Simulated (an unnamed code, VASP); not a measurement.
# ZnH2S2 in two plane-wave programs

One calculation is typed for both programs; each brings its own data sets. How far apart do they land? The cell is taken from a series of runs on this material, whose earlier steps may have relaxed, scaled, displaced or heated it; both programs get it as it stands.

Program: the unnamed code. Level of theory: plane waves, with VASP 6.6.1 beside it; PBE and revPBE. Results are calculated unless marked as measured.

The structure was built from a prototype and need not be the compound's stable phase.

### 1. Set-up

The structure is monoclinic, space group C2/m (No. 12). The conventional cell has a = 6.767 Å, b = 3.899 Å, c = 6.277 Å, α = 90.00°, β = 90.15°, γ = 90.00°. Nearest to Zn lie 6 S at 2.55 Å. S has 1 H at 1.36 Å and 3 Zn at 2.55 Å nearest. H has 1 S at 1.36 Å nearest. As first built, before any earlier steps moved the atoms or strained the cell (in the runner's words): all Mg replaced by Zn and O replaced by S in the C2/m structure of MgH2O2. Farther neighbours and most contacts between anions are not listed.

### 2. VASP: single point, PBE

A single point takes one fixed geometry, so differences don't come from the geometry; what else differs is listed under the comparison.

Lines of VASP's logs that name or quote its potential files are left out.

Contents of INCAR:

```
SYSTEM = ZnH2S2
PREC = Accurate
ENCUT = 400
EDIFF = 1E-06
NELM = 120
ISMEAR = 0
SIGMA = 0.01
LREAL = .FALSE.
ALGO = Normal
GGA = PE
NBANDS = 19
LORBIT = 11
LWAVE = .FALSE.
LCHARG = .FALSE.
ISIF = 2
LASPH = .TRUE.
GGA_COMPAT = .FALSE.
EFERMI = MIDGAP
KPAR = 2
```

Contents of POSCAR:

```
ZnH2S2
1.0
    3.3833588241     -1.9492828692     -0.0045388384
    3.3833588241      1.9492828692     -0.0045388384
   -0.0079563961      0.0000000000      6.2767152322
Zn S H
1 2 2
Direct
    0.0000000000      0.0000000000      0.0000000000
    0.6671533271      0.6671533271      0.1910309044
    0.3328466729      0.3328466729      0.8089690956
    0.6668062297      0.6668062297      0.4071887806
    0.3331937703      0.3331937703      0.5928112194
```

Contents of KPOINTS:

```
Automatic mesh
0
Gamma
7 7 4
0 0 0
```

The projector-augmented-wave data sets are Zn, S and H (PBE family, release 64).

Command:

```bash
mpirun -np 2 vasp_std
```

Numbers of over 12 decimals in the logs are rounded to 6 here.

What it wrote:

```text
[banner, memory and clock lines left out]
running    2 mpi-ranks, on    1 nodes
 distrk:  each k-point on    1 cores,    2 groups
 distr:  one band on    1 cores,    1 groups

 POSCAR found type information on POSCAR ZnS H
 POSCAR found :  3 types and       5 ions
 LDA part: xc-table for (Slater+PW92), standard interpolation
 POSCAR, INCAR and KPOINTS ok, starting setup
 FFT: planning ... GRIDC
 FFT: planning ... GRID_SOFT
 FFT: planning ... GRID
 WAVECAR not read
 entering main loop
       N       E                     dE             d eps       ncg     rms          rms(c)
DAV:   1     0.139299051174E+03    0.13930E+03   -0.10485E+04  2280   0.113E+03
DAV:   2    -0.486053484914E+01   -0.14416E+03   -0.13897E+03  2566   0.257E+02
DAV:   3    -0.180130854835E+02   -0.13153E+02   -0.13090E+02  2906   0.831E+01
DAV:   4    -0.182219599038E+02   -0.20887E+00   -0.20871E+00  2776   0.108E+01
DAV:   5    -0.182257240283E+02   -0.37641E-02   -0.37638E-02  2908   0.144E+00    0.122E+01
DAV:   6    -0.174920753161E+02    0.73365E+00   -0.14847E+00  3299   0.330E+01    0.799E+00
DAV:   7    -0.174077922718E+02    0.84283E-01   -0.98262E-01  2502   0.630E+00    0.267E+00
DAV:   8    -0.173998839490E+02    0.79083E-02   -0.43354E-02  2691   0.173E+00    0.796E-01
DAV:   9    -0.173991354838E+02    0.74847E-03   -0.12822E-02  2637   0.138E+00    0.248E-01
DAV:  10    -0.173992491678E+02   -0.11368E-03   -0.91091E-04  3003   0.743E-01    0.114E-01
DAV:  11    -0.173994766887E+02   -0.22752E-03   -0.47521E-04  2379   0.225E-01    0.240E-02
DAV:  12    -0.173994776691E+02   -0.98038E-06   -0.30750E-05  3213   0.476E-02    0.221E-02
DAV:  13    -0.173994856197E+02   -0.79506E-05   -0.13524E-05  2382   0.472E-02    0.346E-03
DAV:  14    -0.173994857974E+02   -0.17777E-06   -0.63569E-07  2290   0.108E-02
   1 F= -.17399486E+02 E0= -.17399486E+02  d E =0.000000E+00
```

Parts of OUTCAR (step 2):

```text
ion  position               nearest neighbor table
   1  0.000  0.000  0.000-   2 2.55   2 2.55   3 2.55   3 2.55   2 2.55   3 2.55
   2  0.667  0.667  0.191-   4 1.36   1 2.55   1 2.55   1 2.55
   3  0.333  0.333  0.809-   5 1.36   1 2.55   1 2.55   1 2.55
   4  0.667  0.667  0.407-   2 1.36
   5  0.333  0.333  0.593-   3 1.36

  LATTYP: Found a base centered monoclinic cell.
 ALAT       =     6.7667237371
 B/A-ratio  =     0.5761378608
 C/A-ratio  =     0.9275863060
 COS(beta)  =    -0.0026091191

 Subroutine GETGRP returns: Found  4 space group operations
 (whereof  4 operations were pure point group operations)

The static configuration has the point symmetry C_2h.

 Found     60 irreducible k-points:

   k-points           NKPTS =     60   k-points in BZ     NKDIM =     60   number of bands    NBANDS=     19

   dimension x,y,z NGX =    28 NGY =   28 NGZ =   42
   dimension x,y,z NGXF=    56 NGYF=   56 NGZF=   84

   ENCUT  =  400.0 eV  29.40 Ry    5.42 a.u.   6.37  6.37 10.24*2*pi/ulx,y,z

   NELECT =      26.0000    total number of electrons

 k-points in reciprocal lattice and weights: Automatic mesh
   0.00000000  0.00000000  0.00000000       0.005
   0.14285714  0.00000000 -0.00000000       0.020
   0.28571429  0.00000000 -0.00000000       0.020
   0.42857143  0.00000000 -0.00000000       0.020
   0.14285714  0.14285714 -0.00000000       0.010
   0.28571429  0.14285714 -0.00000000       0.020
   0.42857143  0.14285714 -0.00000000       0.020
  -0.42857143  0.14285714  0.00000000       0.020
  -0.28571429  0.14285714  0.00000000       0.020
[...]
0.42857143  0.42857143  0.50000000       0.010
  -0.42857143  0.42857143  0.50000000       0.010

 average (electrostatic) potential at core
       1 -37.3121       2 -89.7792       3 -89.7792       4 -36.8783       5 -36.8783

 E-fermi :   2.0982

 k-point     1 :       0.0000    0.0000    0.0000
  band No.  band energies     occupation
    ...
      9      -2.5382      2.00000
     10       0.4247      2.00000
     11       0.4314      2.00000
     12       0.5560      2.00000
     13       0.5608      2.00000
     14       3.2185      0.00000
     15       4.4003      0.00000
     16       6.4120      0.00000
     17       7.6425      0.00000
     18       7.6643      0.00000
    ...

 k-point     2 :       0.1429    0.0000   -0.0000
  band No.  band energies     occupation
    ...
      9      -2.5367      2.00000
     10      -0.7532      2.00000
     11      -0.1297      2.00000
     12       0.1914      2.00000
     13       0.8657      2.00000
     14       4.0769      0.00000
     15       5.0709      0.00000
     16       5.8920      0.00000
     17       7.9047      0.00000
     18       8.0347      0.00000
    ...

 k-point     3 :       0.2857    0.0000   -0.0000
  band No.  band energies     occupation
    ...
      9      -2.7826      2.00000
     10      -2.0134      2.00000
     11      -0.7617      2.00000
     12      -0.7305      2.00000
     13       0.9714      2.00000
     14       4.5755      0.00000
     15       5.2165      0.00000
     16       6.6603      0.00000
     17       7.7203      0.00000
     18       8.2440      0.00000
    ...

  Total       -0.1455519     -0.1461299     -0.2680622      0.0000000      0.0000000     -0.0017569
  in kB       -2.8167212     -2.8279072     -5.1875415      0.0000000      0.0000000     -0.0339997
  external PRESSURE =      -3.6107233 kB  Pullay stress =       0.0000000 kB

  energy-cutoff  :      400.00
  volume of cell :       82.79
      direct lattice vectors                 reciprocal lattice vectors
     3.383358824 -1.949282869 -0.004538838     0.147782389 -0.256504588  0.000187330
     3.383358824  1.949282869 -0.004538838     0.147782389  0.256504588  0.000187330
    -0.007956396  0.000000000  6.276715232     0.000213730  0.000000000  0.159319272

 POSITION                                       TOTAL-FORCE (eV/Angst)
 -----------------------------------------------------------------------------------
      0.00000      0.00000      0.00000         0.000000      0.000000     -0.000000
      4.51292      0.00000      1.19299        -0.003160      0.000000      0.063157
      2.24584      0.00000      5.07465         0.003160      0.000000     -0.063157
      4.50885      0.00000      2.54975         0.000263      0.000000     -0.050052
      2.24991      0.00000      3.71788        -0.000263      0.000000      0.050052
 -----------------------------------------------------------------------------------
    total drift:                               -0.000000      0.000000     -0.000000

  FREE ENERGIE OF THE ION-ELECTRON SYSTEM (eV)
  ---------------------------------------------------
  free  energy   TOTEN  =       -17.3994857974 eV

  energy  without entropy=      -17.3994857974  energy(sigma->0) =      -17.39948580

 total charge
# of ion       s       p       d       tot
------------------------------------------
    1        0.437   0.360   9.812  10.609
    2        1.330   2.425   0.000   3.755
    3        1.330   2.425   0.000   3.755
    4        0.553   0.035   0.000   0.588
    5        0.553   0.035   0.000   0.588
--------------------------------------------------
tot          4.203   5.280   9.812  19.294

[... 3 further parts left out ...]
```

The run ends at a pressure of -0.36 GPa, with forces up to 0.063 eV/Å.

### 3. The unnamed code: single point, PBE

The unnamed code runs on its default PAW (the set named soft_2) files.

The same cell, functional and mesh now go to the unnamed code, which takes its cutoff from its data sets.

Contents of input.yaml:

```yaml
crystal:
  lattice:
    - [3.3833588241, -1.9492828692, -0.0045388384]
    - [3.3833588241, 1.9492828692, -0.0045388384]
    - [-0.0079563961, 0.0, 6.2767152322]
  atoms:
    - { symbol: Zn, position: [0.0, 0.0, 0.0] }
    - { symbol: S, position: [0.6671533271, 0.6671533271, 0.1910309044] }
    - { symbol: S, position: [0.3328466729, 0.3328466729, 0.8089690956] }
    - { symbol: H, position: [0.6668062297, 0.6668062297, 0.4071887806] }
    - { symbol: H, position: [0.3331937703, 0.3331937703, 0.5928112194] }
kpoints:
  mp_grid: { grid: [7, 7, 4] }
scf:
  occupations: { method: fixed }
hamiltonian:
  xc: pbe
  pseudopotentials: { kind: paw }
output:
  optics:
    e_range: [0, 20]
    de: 0.05
    sigma: 0.2
    nscf_kmesh: { grid: [8, 8, 4] }
    bands: auto
```

Command:

```bash
dft run input.yaml --threads 2 --pin off --max-ram 5120MiB --backend cpu --events-out ev --progress --plain --runs-dir out
```

What it wrote:

```text
Engine: dft, x86_64-unknown-linux-gnu
Pseudopotentials: kind: paw
Pseudopotential: Zn, paw, valence charge 12, recommended cutoff 420 eV (normal), Zn.paw
Pseudopotential: S, paw, valence charge 6, recommended cutoff 420 eV (normal), S.paw
Pseudopotential: H, paw, valence charge 1, recommended cutoff 420 eV (normal), H.paw
Functional definition: PBE
  parameter kappa = 0.804
  parameter beta = 0.066725
  exchange = pbe_x(kappa = kappa, mu = beta*pi^2/3)
  correlation = pbe_c(beta = beta)
Crystal: 5 atoms, lattice volume = 82.791 Å³
Basis set: ecut = 420 eV, 1641 PW (Γ)
Bands: 18, of which v1, the nominal top of the filled ones, is band 13 counted from 1 (12 counted from 0)
Symmetry: 4 space group operations
Space group: C2/m (ITA 12), of the structure as read, at distance tolerance 4.4e-5 Å
k-points: 60 of 196
Non-local potential: Zn, projectors of the file, l = 0: 2, l = 1: 2, l = 2: 3, l = 3: 1
Non-local potential: S, projectors of the file, l = 0: 2, l = 1: 2, l = 2: 2
Non-local potential: H, projectors of the file, l = 0: 2, l = 1: 1
PAW form: soft (Blöchl's): semilocal exchange-correlation on the pseudo side does not see the compensation charge
PAW one-centre angular grid: Zn, 590 points (default); XC on 64 Gauss nodes
PAW one-centre angular grid: S, 110 points (default); XC on 64 Gauss nodes
PAW one-centre angular grid: H, 110 points (default); XC on 64 Gauss nodes
Initial density: superposition of atomic densities (neutral atoms: chi_scale 0, normalization atom), corrected by the library's trained network
Initial wavefunctions: pseudopotential atomic-orbital guess
Functional: x = pbe(κ = 0.804, μ = 0.219515), c = pbe(β = 0.066725)
SCF iter   1: F=—  HF=-5156.176642 eV  |F-HF|=—  |Δ(HF+E_count)|=         —  Δρ=1.91e-3  dr2=2.07e-3  ethr=1.77e-3  ⟨swp⟩=5.0  Hψ=4875  notcnv=0  defer=177
preconditioner: auto → Resta (q_TF=auto, 2.249 Å⁻¹)  ε∞=4.6  [insulator: Δε(μ)=2.227 eV  Ē_g=10.968 eV  n_scr=22 (ndim 8)  ℏωp=20.8 eV  f_vac=0.086  ε∞_Penn≈4.6]
SCF iter   2: F=—  HF=-5156.176580 eV  |F-HF|=—  |Δ(HF+E_count)|=   6.24e-5  Δρ=9.35e-4  dr2=4.70e-4  ethr=7.97e-6  ⟨swp⟩=2.0  Hψ=2449  notcnv=0  defer=180
SCF iter   3: F=—  HF=-5156.176889 eV  |F-HF|=—  |Δ(HF+E_count)|=   3.09e-4  Δρ=5.33e-4  dr2=1.76e-4  ethr=1.81e-6  ⟨swp⟩=2.0  Hψ=1800  notcnv=0  defer=180
SCF iter   4: F=—  HF=-5156.176930 eV  |F-HF|=—  |Δ(HF+E_count)|=   4.10e-5  Δρ=1.32e-4  dr2=1.69e-5  ethr=6.78e-7  ⟨swp⟩=2.0  Hψ=1798  notcnv=0  defer=178
SCF iter   5: F=—  HF=-5156.176942 eV  |F-HF|=—  |Δ(HF+E_count)|=   1.18e-5  Δρ=4.61e-5  dr2=2.60e-6  ethr=6.50e-8  ⟨swp⟩=2.0  Hψ=1673  notcnv=0  defer=60
SCF iter   6: F=—  HF=-5156.176945 eV  |F-HF|=—  |Δ(HF+E_count)|=   3.14e-6  Δρ=1.60e-5  dr2=3.03e-7  ethr=1.00e-8  ⟨swp⟩=2.3  Hψ=1726  notcnv=0  defer=60
SCF iter   7: F=—  HF=-5156.176946 eV  |F-HF|=—  |Δ(HF+E_count)|=   4.01e-7  Δρ=6.80e-6  dr2=2.79e-8  ethr=1.17e-9  ⟨swp⟩=2.1  Hψ=1710  notcnv=0  defer=60
SCF iter   8: F=—  HF=-5156.176946 eV  |F-HF|=—  |Δ(HF+E_count)|=   4.11e-8  Δρ=9.43e-7  dr2=9.61e-10  ethr=1.07e-10  ⟨swp⟩=2.3  Hψ=1723  notcnv=0  defer=60
SCF iter   9: F=—  HF=-5156.176946 eV  |F-HF|=—  |Δ(HF+E_count)|=   2.66e-9  Δρ=3.87e-7  dr2=1.49e-10  ethr=3.70e-12  ⟨swp⟩=2.0  Hψ=1715  notcnv=0  defer=60
SCF iter  10: F=-5156.176946 eV  HF=-5156.176946 eV  |F-HF|=2.36e-11  |Δ(HF+E_count)|=  4.17e-10  Δρ=1.05e-7  dr2=9.69e-12  ethr=1.00e-12  ⟨swp⟩=6.7  Hψ=5246  notcnv=0
SCF 1 converged in 10 iterations: F = -5156.176946 eV  dr2 = 9.69e-12
  greatest PAW one-centre occupation: 0.989 electrons in one spin orbital (limit 2), on the Zn atom at site 0 (counted from 0), in its partial waves of l = 2
NSCF: frozen V_eff on 78 k-points
NSCF: frozen V_eff on 1 k-points
[...]
output.optics: what the bands over the 71 summed would add to eps1, eps2 and the energy-loss function is held between a lower and an upper bound (6 Lanczos steps). eps1, eps2 and their loss function (loss_summed_bands) are given on every row as the summed bands alone make them. Along an axis, on a row where the two bounds hold the loss function to about 1 % of the greater of itself and 0.5 % of |1/eps|, its cell (loss_completed) is given, with the completed eps1 and eps2 that it is formed of (a cell that is left empty reads nan in the table and null in the record). The two bounds hold it so along every axis on all 401 rows up to 20.000 eV. [rest of the remark cut]
SCF converged after 10 iterations
Free energy (F): -5156.176946 eV
Harris-Foulkes:  -5156.176946 eV  (|F-HF|=2.36e-11)
Internal energy: -5156.176946 eV  (E = F + TS)
E sigma→0 (E₀):  -5156.176946 eV
Fermi energy:    3.093083 eV
--- Per-component energies (eV) ---
  E_band       = -63.173735
  E_kinetic    = 370.297443
  E_local      = -2817.588697  (includes V_loc(G=0)·N_el)
  E_nonlocal   = 677.555428
  E_hartree    = 1184.090320
  E_xc         = -347.451535
  E_vxc        = -247.487362  (∫ρ·V_xc dr)
  E_paw        = -3033.092792  (= ΣΔE_a)
  E_vpaw       = -414.128562  (= ΣTr[D̂ρ^β])
  E_aug_tail   = -0.002644  (compensation charges beyond the density's cutoff)
  E_ewald      = -1189.984470
  E_smearing   = -0.000000  (= −TS)
  E_closure    = 0.000000  (closes the sum)
  Σ components = -5156.176946   (vs F -5156.176946, Δ=0.00e0)
--- Band table (eV; the first three rows and the last of 60) ---
  k-point 0: bands = [... 9 lower, 2.5386, 2.5453, 2.6717, 2.6766, 5.3253, 6.5066, 8.5048, 9.7350, ... 1 higher]
  k-point 1: bands = [... 9 lower, 2.5151, 2.5201, 2.7009, 2.7073, 5.8954, 6.6656, 8.3457, 9.6217, ... 1 higher]
  k-point 2: bands = [... 9 lower, 2.4974, 2.5015, 2.7243, 2.7315, 6.6866, 6.8556, 8.2541, 8.5544, ... 1 higher]
  k-point 59: bands = [... 9 lower, -0.4449, 0.8492, 1.3585, 2.5549, 6.7176, 7.4912, 8.0176, 9.8612, ... 1 higher]
```

It took 36 s on 2 threads of Intel Xeon Platinum 8559C (Emerald Rapids), shared host; peak memory 1.2 GiB.

In the SCF lines HF is the Harris–Foulkes energy and dr2 the Hartree energy of the density residual, in eV; the loop may stop once dr2 is under the threshold and the program's other checks hold. Hψ counts applications of the Hamiltonian.

### 4. Comparison

Known differences besides the potentials themselves: fixed occupations in the unnamed code, narrow Gaussian smearing in VASP; the cutoff is 420 eV in the unnamed code and 400 eV in VASP. Total energies have different zeros and are not compared.

Compared:

| quantity | unnamed code | VASP | difference |
| --- | --- | --- | --- |
| gap on the k mesh (eV) | 2.232 | 2.240 | -0.008 |

A gap on the mesh is an upper bound, since the band edges may lie between its points.

(Part 1 of 2 ends here.)

[Lines on the potential files, build, host, timing and source positions are cut from VASP's logs without a mark.]

[Logs are printed without paths, hosts, clocks, repeated set-up lines and the standing remarks that a program may print on its own settings, such as how far it seeks lower states.]

[Hosts, paths, dates, database ids (printed as entryN), source tags and the programs' standing remarks are cut or masked in the printed files.]

[VASP runs that did not converge can be left out without a line of their own.]
